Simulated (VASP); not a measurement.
# VMo (Cmmm) in VASP: notebook

Runs on VMo. Level: PBEsol. Tasks: single point.

Everything below comes from runs of VASP 6.6.1. Logs are shortened: lines on timing, memory, paths and dates and some standing lists are left out, and cuts for length are marked.

### 1 The cell of the first run

The structure is orthorhombic, space group Cmmm (No. 65). The conventional cell has a = 3.052 Å, b = 4.389 Å, c = 4.211 Å, α = 90.00°, β = 90.00°, γ = 90.00°. Within 3.4 Å of V (site symmetry mmm) lie 8 Mo at 2.60 to 3.04 Å and 6 V at 2.67 to 3.05 Å. Mo (site symmetry mmm) has 8 V at 2.60 to 3.04 Å and 6 Mo at 2.67 to 3.05 Å within 3.4 Å.

### 2 Single point, PBEsol

Input file INCAR:

```
SYSTEM = VMo
PREC = Accurate
ENCUT = 520
EDIFF = 1E-6
ISMEAR = 0
SIGMA = 0.1
LREAL = .False.
LASPH = .True.
NELM = 60
ALGO = Fast
ISIF = 2
LWAVE = .False.
LCHARG = .True.
GGA = PS
LELF = .True.
LVHAR = .True.
NBANDS = 35
```

Input file KPOINTS:

```
regular mesh
0
Gamma
  14 10 10
  0 0 0
```

Input file POSCAR:

```
VMo
1.0
    3.0518618934      0.0000000000      0.0000000000
    0.0000000000      4.3894245395      0.0000000000
    0.0000000000      0.0000000000      4.2113640563
V Mo
2 2
Direct
    0.5000000000      0.0000000000      0.5000000000
    0.0000000000      0.5000000000      0.5000000000
    0.0000000000      0.0000000000      0.0000000000
    0.5000000000      0.5000000000      0.0000000000
```

Potentials or basis: VASP PAW PBE potentials, release 64 (V_sv, Mo_sv).

Launch:

```sh
> cat potpaw_PBE.64/V_sv/POTCAR potpaw_PBE.64/Mo_sv/POTCAR > POTCAR
> mpirun -np 1 vasp_std > vasp.out
```

OUTCAR:

```text
SYSTEM = VMo
   PREC = Accurate
   ENCUT = 520
   EDIFF = 1E-6
   ISMEAR = 0
   LREAL = .False.
   LASPH = .True.
   NELM = 60
   ISIF = 2
   GGA = PS

 ion  position               nearest neighbor table
   1  0.500  0.000  0.500-   3 2.60   3 2.60   3 2.60   3 2.60   2 2.67   2 2.67   2 2.67   2 2.67
                             4 3.04   4 3.04   4 3.04   4 3.04
   2  0.000  0.500  0.500-   4 2.60   4 2.60   4 2.60   4 2.60   1 2.67   1 2.67   1 2.67   1 2.67
                             3 3.04   3 3.04   3 3.04   3 3.04
   3  0.000  0.000  0.000-   1 2.60   1 2.60   1 2.60   1 2.60   4 2.67   4 2.67   4 2.67   4 2.67
                             2 3.04   2 3.04   2 3.04   2 3.04
   4  0.500  0.500  0.000-   2 2.60   2 2.60   2 2.60   2 2.60   3 2.67   3 2.67   3 2.67   3 2.67
                             1 3.04   1 3.04   1 3.04   1 3.04

  LATTYP: Found a simple orthorhombic cell.
 ALAT       =     3.0518618934
 B/A-ratio  =     1.3799327110
 C/A-ratio  =     1.4382775803

  Lattice vectors:

 A1 = (  -3.0518618934,   0.0000000000,   0.0000000000)
 A2 = (   0.0000000000,   0.0000000000,   4.2113640563)
 A3 = (   0.0000000000,   4.3894245395,   0.0000000000)

Analysis of symmetry for initial positions (statically):
=====================================================================
 Subroutine PRICEL returns following result:

  LATTYP: Found a base centered orthorhombic cell.
 ALAT       =     3.0518618934
 B/A-ratio  =     1.4382775803
 C/A-ratio  =     1.3799327110

  Lattice vectors:

 A1 = (   1.5259309467,  -2.1947122698,   0.0000000000)
 A2 = (   1.5259309467,   2.1947122697,   0.0000000000)
 A3 = (   0.0000000000,   0.0000000000,   4.2113640563)

   2 primitive cells build up your supercell.

 Routine SETGRP: Setting up the symmetry group for a
 simple orthorhombic supercell.

 Subroutine GETGRP returns: Found  8 space group operations
 (whereof  8 operations were pure point group operations)
 out of a pool of  8 trial point group operations.

The static configuration has the point symmetry D_2h.

Analysis of symmetry for dynamics (positions and initial velocities):
=====================================================================
 Subroutine PRICEL returns following result:

  LATTYP: Found a base centered orthorhombic cell.
 ALAT       =     3.0518618934
 B/A-ratio  =     1.4382775803
 C/A-ratio  =     1.3799327110

  Lattice vectors:

 A1 = (   1.5259309467,  -2.1947122698,   0.0000000000)
 A2 = (   1.5259309467,   2.1947122697,   0.0000000000)
 A3 = (   0.0000000000,   0.0000000000,   4.2113640563)

   2 primitive cells build up your supercell.

 Routine SETGRP: Setting up the symmetry group for a
 simple orthorhombic supercell.

 Subroutine GETGRP returns: Found  8 space group operations
 (whereof  8 operations were pure point group operations)
 out of a pool of  8 trial point group operations.

The dynamic configuration has the point symmetry D_2h.

 Subroutine INISYM returns: Found  8 space group operations
 (whereof  8 operations are pure point group operations),
 and found     2 'primitive' translations

----------------------------------------------------------------------------------------

                                     Primitive cell

  volume of cell :      28.2075

  direct lattice vectors                    reciprocal lattice vectors
     1.525930947 -2.194712270  0.000000000     0.327668825 -0.227820296  0.000000000
     1.525930947  2.194712270  0.000000000     0.327668825  0.227820296  0.000000000
     0.000000000  0.000000000  4.211364056     0.000000000  0.000000000  0.237452756

  length of vectors
     2.673055780  2.673055780  4.211364056     0.399085137  0.399085137  0.237452756

  position of ions in fractional coordinates (direct lattice)
     0.500000000  0.500000000  0.500000000
     0.000000000  0.000000000  0.000000000

  ion indices of the primitive-cell ions
   primitive index   ion index
                 1           1
                 2           3

----------------------------------------------------------------------------------------

 KPOINTS: regular mesh

Automatic generation of k-mesh.
 Grid dimensions read from file:
 generate k-points for:   14   10   10

 Generating k-lattice:

  Cartesian coordinates                     Fractional coordinates (reciprocal lattice)
     0.023404916  0.000000000  0.000000000     0.071428571  0.000000000  0.000000000
     0.000000000  0.022782030  0.000000000     0.000000000  0.100000000  0.000000000
     0.000000000  0.000000000  0.023745276     0.000000000  0.000000000  0.100000000

  Length of vectors
     0.023404916  0.022782030  0.023745276

  Shift w.r.t. Gamma in fractional coordinates (k-lattice)
     0.000000000  0.000000000  0.000000000

 Subroutine IBZKPT returns following result:
 ===========================================

 Found    288 irreducible k-points:

 Following reciprocal coordinates:
            Coordinates               Weight
  0.000000  0.000000  0.000000      1.000000
  0.071429  0.000000  0.000000      2.000000
  0.142857  0.000000  0.000000      2.000000
  0.214286  0.000000  0.000000      2.000000
  0.285714  0.000000  0.000000      2.000000
  0.357143  0.000000  0.000000      2.000000
[... 16 lines left out ...]
  0.428571  0.200000  0.000000      4.000000
  0.500000  0.200000  0.000000      2.000000
 [... further k-points ...]
   k-points           NKPTS =    288   k-points in BZ     NKDIM =    288   number of bands    NBANDS=     35
   number of dos      NEDOS =    301   number of ions     NIONS =      4
   total plane-waves  NPLWV =  27648
   dimension x,y,z NGX =    24 NGY =   36 NGZ =   32
   dimension x,y,z NGXF=    48 NGYF=   72 NGZF=   64
   ions per type =               2   2
   NGX,Y,Z   is equivalent  to a cutoff of  13.07, 13.63, 12.63 a.u.
   NGXF,Y,Z  is equivalent  to a cutoff of  26.15, 27.27, 25.26 a.u.
 SYSTEM =  VMo
   PREC   = accura    normal or accurate (medium, high low for compatibility)
   ISTART =      0    job   : 0-new  1-cont  2-samecut
   ICHARG =      2    charge: 1-file 2-atom 10-const
   ISPIN  =      1    spin polarized calculation?
   LNONCOLLINEAR =      F non collinear calculations
   LSORBIT =      F    spin-orbit coupling
   LASPH  =      T    aspherical Exc in radial PAW
   ENCUT  =  520.0 eV  38.22 Ry    6.18 a.u.   5.67  8.16  7.83*2*pi/ulx,y,z
   NELM   =     60;   NELMIN=  2; NELMDL= -5     # of ELM steps
   EDIFF  = 0.1E-05   stopping-criterion for ELM
   LREAL  =      F    real-space projection
[... 7 lines left out ...]
   TEBEG  =    0.0;   TEEND  =   0.0 temperature during run
   PSTRESS=    0.0 pullay stress
   NELECT =      54.0000    total number of electrons
   NUPDOWN=      -1.0000    fix difference up-down
   EMIN   =  10.00;   EMAX   =-10.00  energy-range for DOS
   EFERMI =   0.00;   METHOD = LEGACY
   ISMEAR =     0;   SIGMA  =   0.10  broadening in eV -4-tet -1-fermi 0-gaus
   EFERMI_NEDOS =   21; number of points for ismear=-14 and -15
   IALGO  =     68    algorithm
   IMIX   =      4    mixing-type and parameters
     AMIX     =   0.40;   BMIX     =  1.00
     AMIX_MAG =   1.60;   BMIX_MAG =  1.00
  volume/ion in A,a.u.               =      14.10        95.18
  Fermi-wavevector in a.u.,A,eV,Ry     =   1.613396  3.048877 35.416604  2.603047
  Thomas-Fermi vector in A             =   2.708472
   LORBIT       =      0    0 simple, 1 ext, 2 COOP (PROOUT), +10 PAW based schemes
   GGA     = PS    functional components
   LHFCALC =     F    Hartree Fock is set to
   AEXX    =    0.0000 exact exchange contribution
   IVDW    =     0    specifies the selected vdW correction
   LEPSILON=     F    determine dielectric tensor
   LRPA    =     F    only Hartree local field effects (RPA)
 non-spin polarized calculation
 RMM-DIIS sequential band-by-band and
 Gauss-broadening in eV      SIGMA  =   0.10
  energy-cutoff  :      520.00
  volume of cell :       56.42
 maximum number of plane-waves:      1540
 NGX is ok and might be reduce to    24
   NGX = 11   NGY = 17   NGZ = 15

 number of electron      54.0000006 magnetization

 Free energy of the ion-electron system (eV)
  ---------------------------------------------------
  ext. energy  EPLUGINS =         0.00000000
  ---------------------------------------------------
  free energy    TOTEN  =       -43.22458003 eV

  energy without entropy =      -43.20873205  energy(sigma->0) =      -43.21665604

 E-fermi :  11.3516     XC(G=0): -13.4772

 val. band max:       11.3498638238   @ k =   0.4286   0.4000   0.2000
 cond. band min:      11.3539844995   @ k =   0.3571   0.3000   0.5000
 fundamental gap:      0.0041206757
 Fermi energy:        11.3516032772

 k-point     1 :       0.0000    0.0000    0.0000
  band No.  band energies     occupation
      1     -52.1942      2.00000
      2     -52.0684      2.00000
      3     -49.0651      2.00000
      4     -48.7786      2.00000
      5     -26.3826      2.00000
      6     -26.3088      2.00000
[... 27 lines left out ...]
     34      14.3446      0.00000
     35      14.7349      0.00000

 k-point     2 :       0.0714    0.0000    0.0000
  band No.  band energies     occupation
      1     -52.1918      2.00000
      2     -52.0691      2.00000
      3     -49.0603      2.00000
      4     -48.7810      2.00000
      5     -26.3743      2.00000
      6     -26.3019      2.00000
[... 27 lines left out ...]
     34      14.3442      0.00000
     35      14.7404      0.00000

 k-point     3 :       0.1429    0.0000    0.0000
  band No.  band energies     occupation
      1     -52.1848      2.00000
      2     -52.0714      2.00000
      3     -49.0464      2.00000
      4     -48.7881      2.00000
      5     -26.3496      2.00000
      6     -26.2822      2.00000
[... 27 lines left out ...]
     34      14.3424      0.00000
     35      14.4333      0.00000
[... 723 lines left out ...]
 k-point    23 :       0.4286    0.2000    0.0000
  band No.  band energies     occupation
      1     -52.1266      2.00000
      2     -52.1039      2.00000
      3     -48.9245      2.00000
      4     -48.8726      2.00000
      5     -26.3022      2.00000
      6     -26.2396      2.00000
[... 27 lines left out ...]
     34      14.2110      0.00000
     35      14.7081      0.00000

 k-point    24 :       0.5000    0.2000    0.0000
  band No.  band energies     occupation
      1     -52.1144      2.00000
      2     -52.1144      2.00000
      3     -48.8973      2.00000
      4     -48.8973      2.00000
      5     -26.2774      2.00000
      6     -26.2774      2.00000
[... 27 lines left out ...]
     34      14.1227      0.00000
     35      14.1850      0.00000

 [... further k-points ...]
[... 5 lines left out ...]
  --------------------------------------------------------------------------------------
  -------------------------------------------------------------------------------------
  Total        0.0816100      0.1758267      0.1302239      0.0000000      0.0000000      0.0000000
  in kB        2.3177075      4.9934424      3.6983322      0.0000000      0.0000000      0.0000000
  external PRESSURE =       3.6698274 kB  Pullay stress =       0.0000000 kB

 VOLUME and BASIS-vectors are now :
 -----------------------------------------------------------------------------
  energy-cutoff  :      520.00
  volume of cell :       56.42
      direct lattice vectors                 reciprocal lattice vectors
     3.051861893  0.000000000  0.000000000     0.327668825  0.000000000  0.000000000
     0.000000000  4.389424540  0.000000000     0.000000000  0.227820296  0.000000000
     0.000000000  0.000000000  4.211364056     0.000000000  0.000000000  0.237452756

 POSITION                                       TOTAL-FORCE (eV/Angst)
 -----------------------------------------------------------------------------------
      1.52593      0.00000      2.10568        -0.000000      0.000000      0.000000
      0.00000      2.19471      2.10568         0.000000      0.000000     -0.000000
      0.00000      0.00000      0.00000         0.000000      0.000000     -0.000000
      1.52593      2.19471      0.00000         0.000000     -0.000000      0.000000
 -----------------------------------------------------------------------------------
    total drift:                                0.000000     -0.000000     -0.000000

  FREE ENERGIE OF THE ION-ELECTRON SYSTEM (eV)
  ---------------------------------------------------
  free  energy   TOTEN  =       -43.2245800296 eV

  energy  without entropy=      -43.2087320492  energy(sigma->0) =      -43.21665604
```

Run time: 6.2 min. Hardware: 1 thread of Intel Xeon 6975P-C, shared host; peak memory 0.54 GiB.

Results:

- Free energy: -43.2246 eV
- Pressure: 0.4 GPa
- Band gap on the k mesh: zero (band 27 reaches 13.54 eV, above the bottom of band 28 at 10.24 eV)

Levels at points of the mesh, in eV from the Fermi level:
```csv
k point,band 25,band 26,band 27,band 28,band 29,band 30
"(0.00, 0.00, 0.00)",-0.24,0.17,1.57,2.12,2.15,2.35
"(0.50, 0.00, 0.00)",-1.56,-1.56,0.41,0.41,0.48,0.48
"(0.00, 0.50, 0.00)",-0.86,-0.86,0.10,0.10,1.25,1.25
"(0.50, 0.50, 0.00)",-1.00,-1.00,-0.36,-0.36,1.75,1.75
"(0.00, 0.00, 0.50)",-0.46,-0.13,-0.04,0.52,1.13,1.29
"(0.50, 0.00, 0.50)",-1.20,-1.20,-0.63,-0.63,2.11,2.11
"(0.00, 0.50, 0.50)",0.03,0.03,0.25,0.25,0.31,0.31
"(0.50, 0.50, 0.50)",1.57,1.57,2.19,2.20,2.27,2.31
```

Caveat: the PAW data sets were made with another functional, which shifts forces and pressure a little.

### 3 Single point, PBEsol (biaxial strain in the a-b plane: +1.0 %, then relaxed in part)

Input file INCAR:

```
SYSTEM = VMo
  PREC = Accurate
  ENCUT = 520
  EDIFF = 1E-6
  ISMEAR = 0
  SIGMA = 0.1
  LREAL = .FALSE.
  LASPH = .TRUE.
  NELM = 60
  ALGO = Fast
  ISIF = 2
  LWAVE = .FALSE.
  LCHARG = .FALSE.
  GGA = PS
  NBANDS = 35
```

Input file KPOINTS:

```
regular mesh
0
G
  14 10 10
  0 0 0
```

Input file POSCAR:

```
VMo
1.0
    3.0823805124      0.0000000000      0.0000000000
    0.0000000000      4.4333187849      0.0000000000
    0.0000000000      0.0000000000      4.1677121909
V Mo
2 2
Direct
    0.5000000000      0.0000000000      0.5000000000
    0.0000000000      0.5000000000      0.5000000000
    0.0000000000      0.0000000000      0.0000000000
    0.5000000000      0.5000000000      0.0000000000
```

Potentials or basis: VASP PAW PBE potentials, release 64 (V_sv, Mo_sv).

Launch:

```sh
> cat potpaw_PBE.64/V_sv/POTCAR potpaw_PBE.64/Mo_sv/POTCAR > POTCAR
> mpirun -np 1 vasp_std > vasp.out
```

Wall time 5.8 min (1 thread of Intel Xeon 6975P-C, shared host); peak memory 0.54 GiB.

It converged, with:

| Quantity | Value |
| --- | --- |
| Free energy | -43.2143 eV |
| Pressure | -1.8 GPa |
| Band gap on the k mesh | zero (band 27 reaches 13.37 eV, above the bottom of band 28 at 10.11 eV) |

Stress tensor (GPa, compression positive):
```
-3.58  0.00  0.00
 0.00 -2.29  0.00
 0.00  0.00  0.40
```

Levels at points of the mesh, in eV from the Fermi level:
```tsv
k point	band 24	band 25	band 26	band 27	band 28	band 29	band 30	band 31
(0.00, 0.00, 0.00)	-0.70	-0.24	0.25	1.42	2.07	2.10	2.53	2.55
(0.50, 0.00, 0.00)	-1.75	-1.54	-1.54	0.44	0.44	0.50	0.50	1.67
(0.00, 0.50, 0.00)	-1.60	-0.92	-0.92	0.01	0.01	1.26	1.26	1.92
(0.50, 0.50, 0.00)	-1.64	-0.93	-0.93	-0.40	-0.40	1.68	1.68	2.00
(0.00, 0.00, 0.50)	-0.72	-0.46	-0.18	0.04	0.47	1.12	1.30	1.51
(0.50, 0.00, 0.50)	-2.18	-1.22	-1.22	-0.64	-0.64	2.16	2.16	2.29
(0.00, 0.50, 0.50)	-1.06	0.08	0.08	0.18	0.18	0.25	0.25	0.65
(0.50, 0.50, 0.50)	-1.63	1.52	1.52	2.15	2.15	2.16	2.17	2.28
```

Caveat: the cell differs from its parent crystal (biaxial strain in the a-b plane: +1.0 %, then relaxed in part); the PAW data sets were made with another functional, which shifts forces and pressure a little.
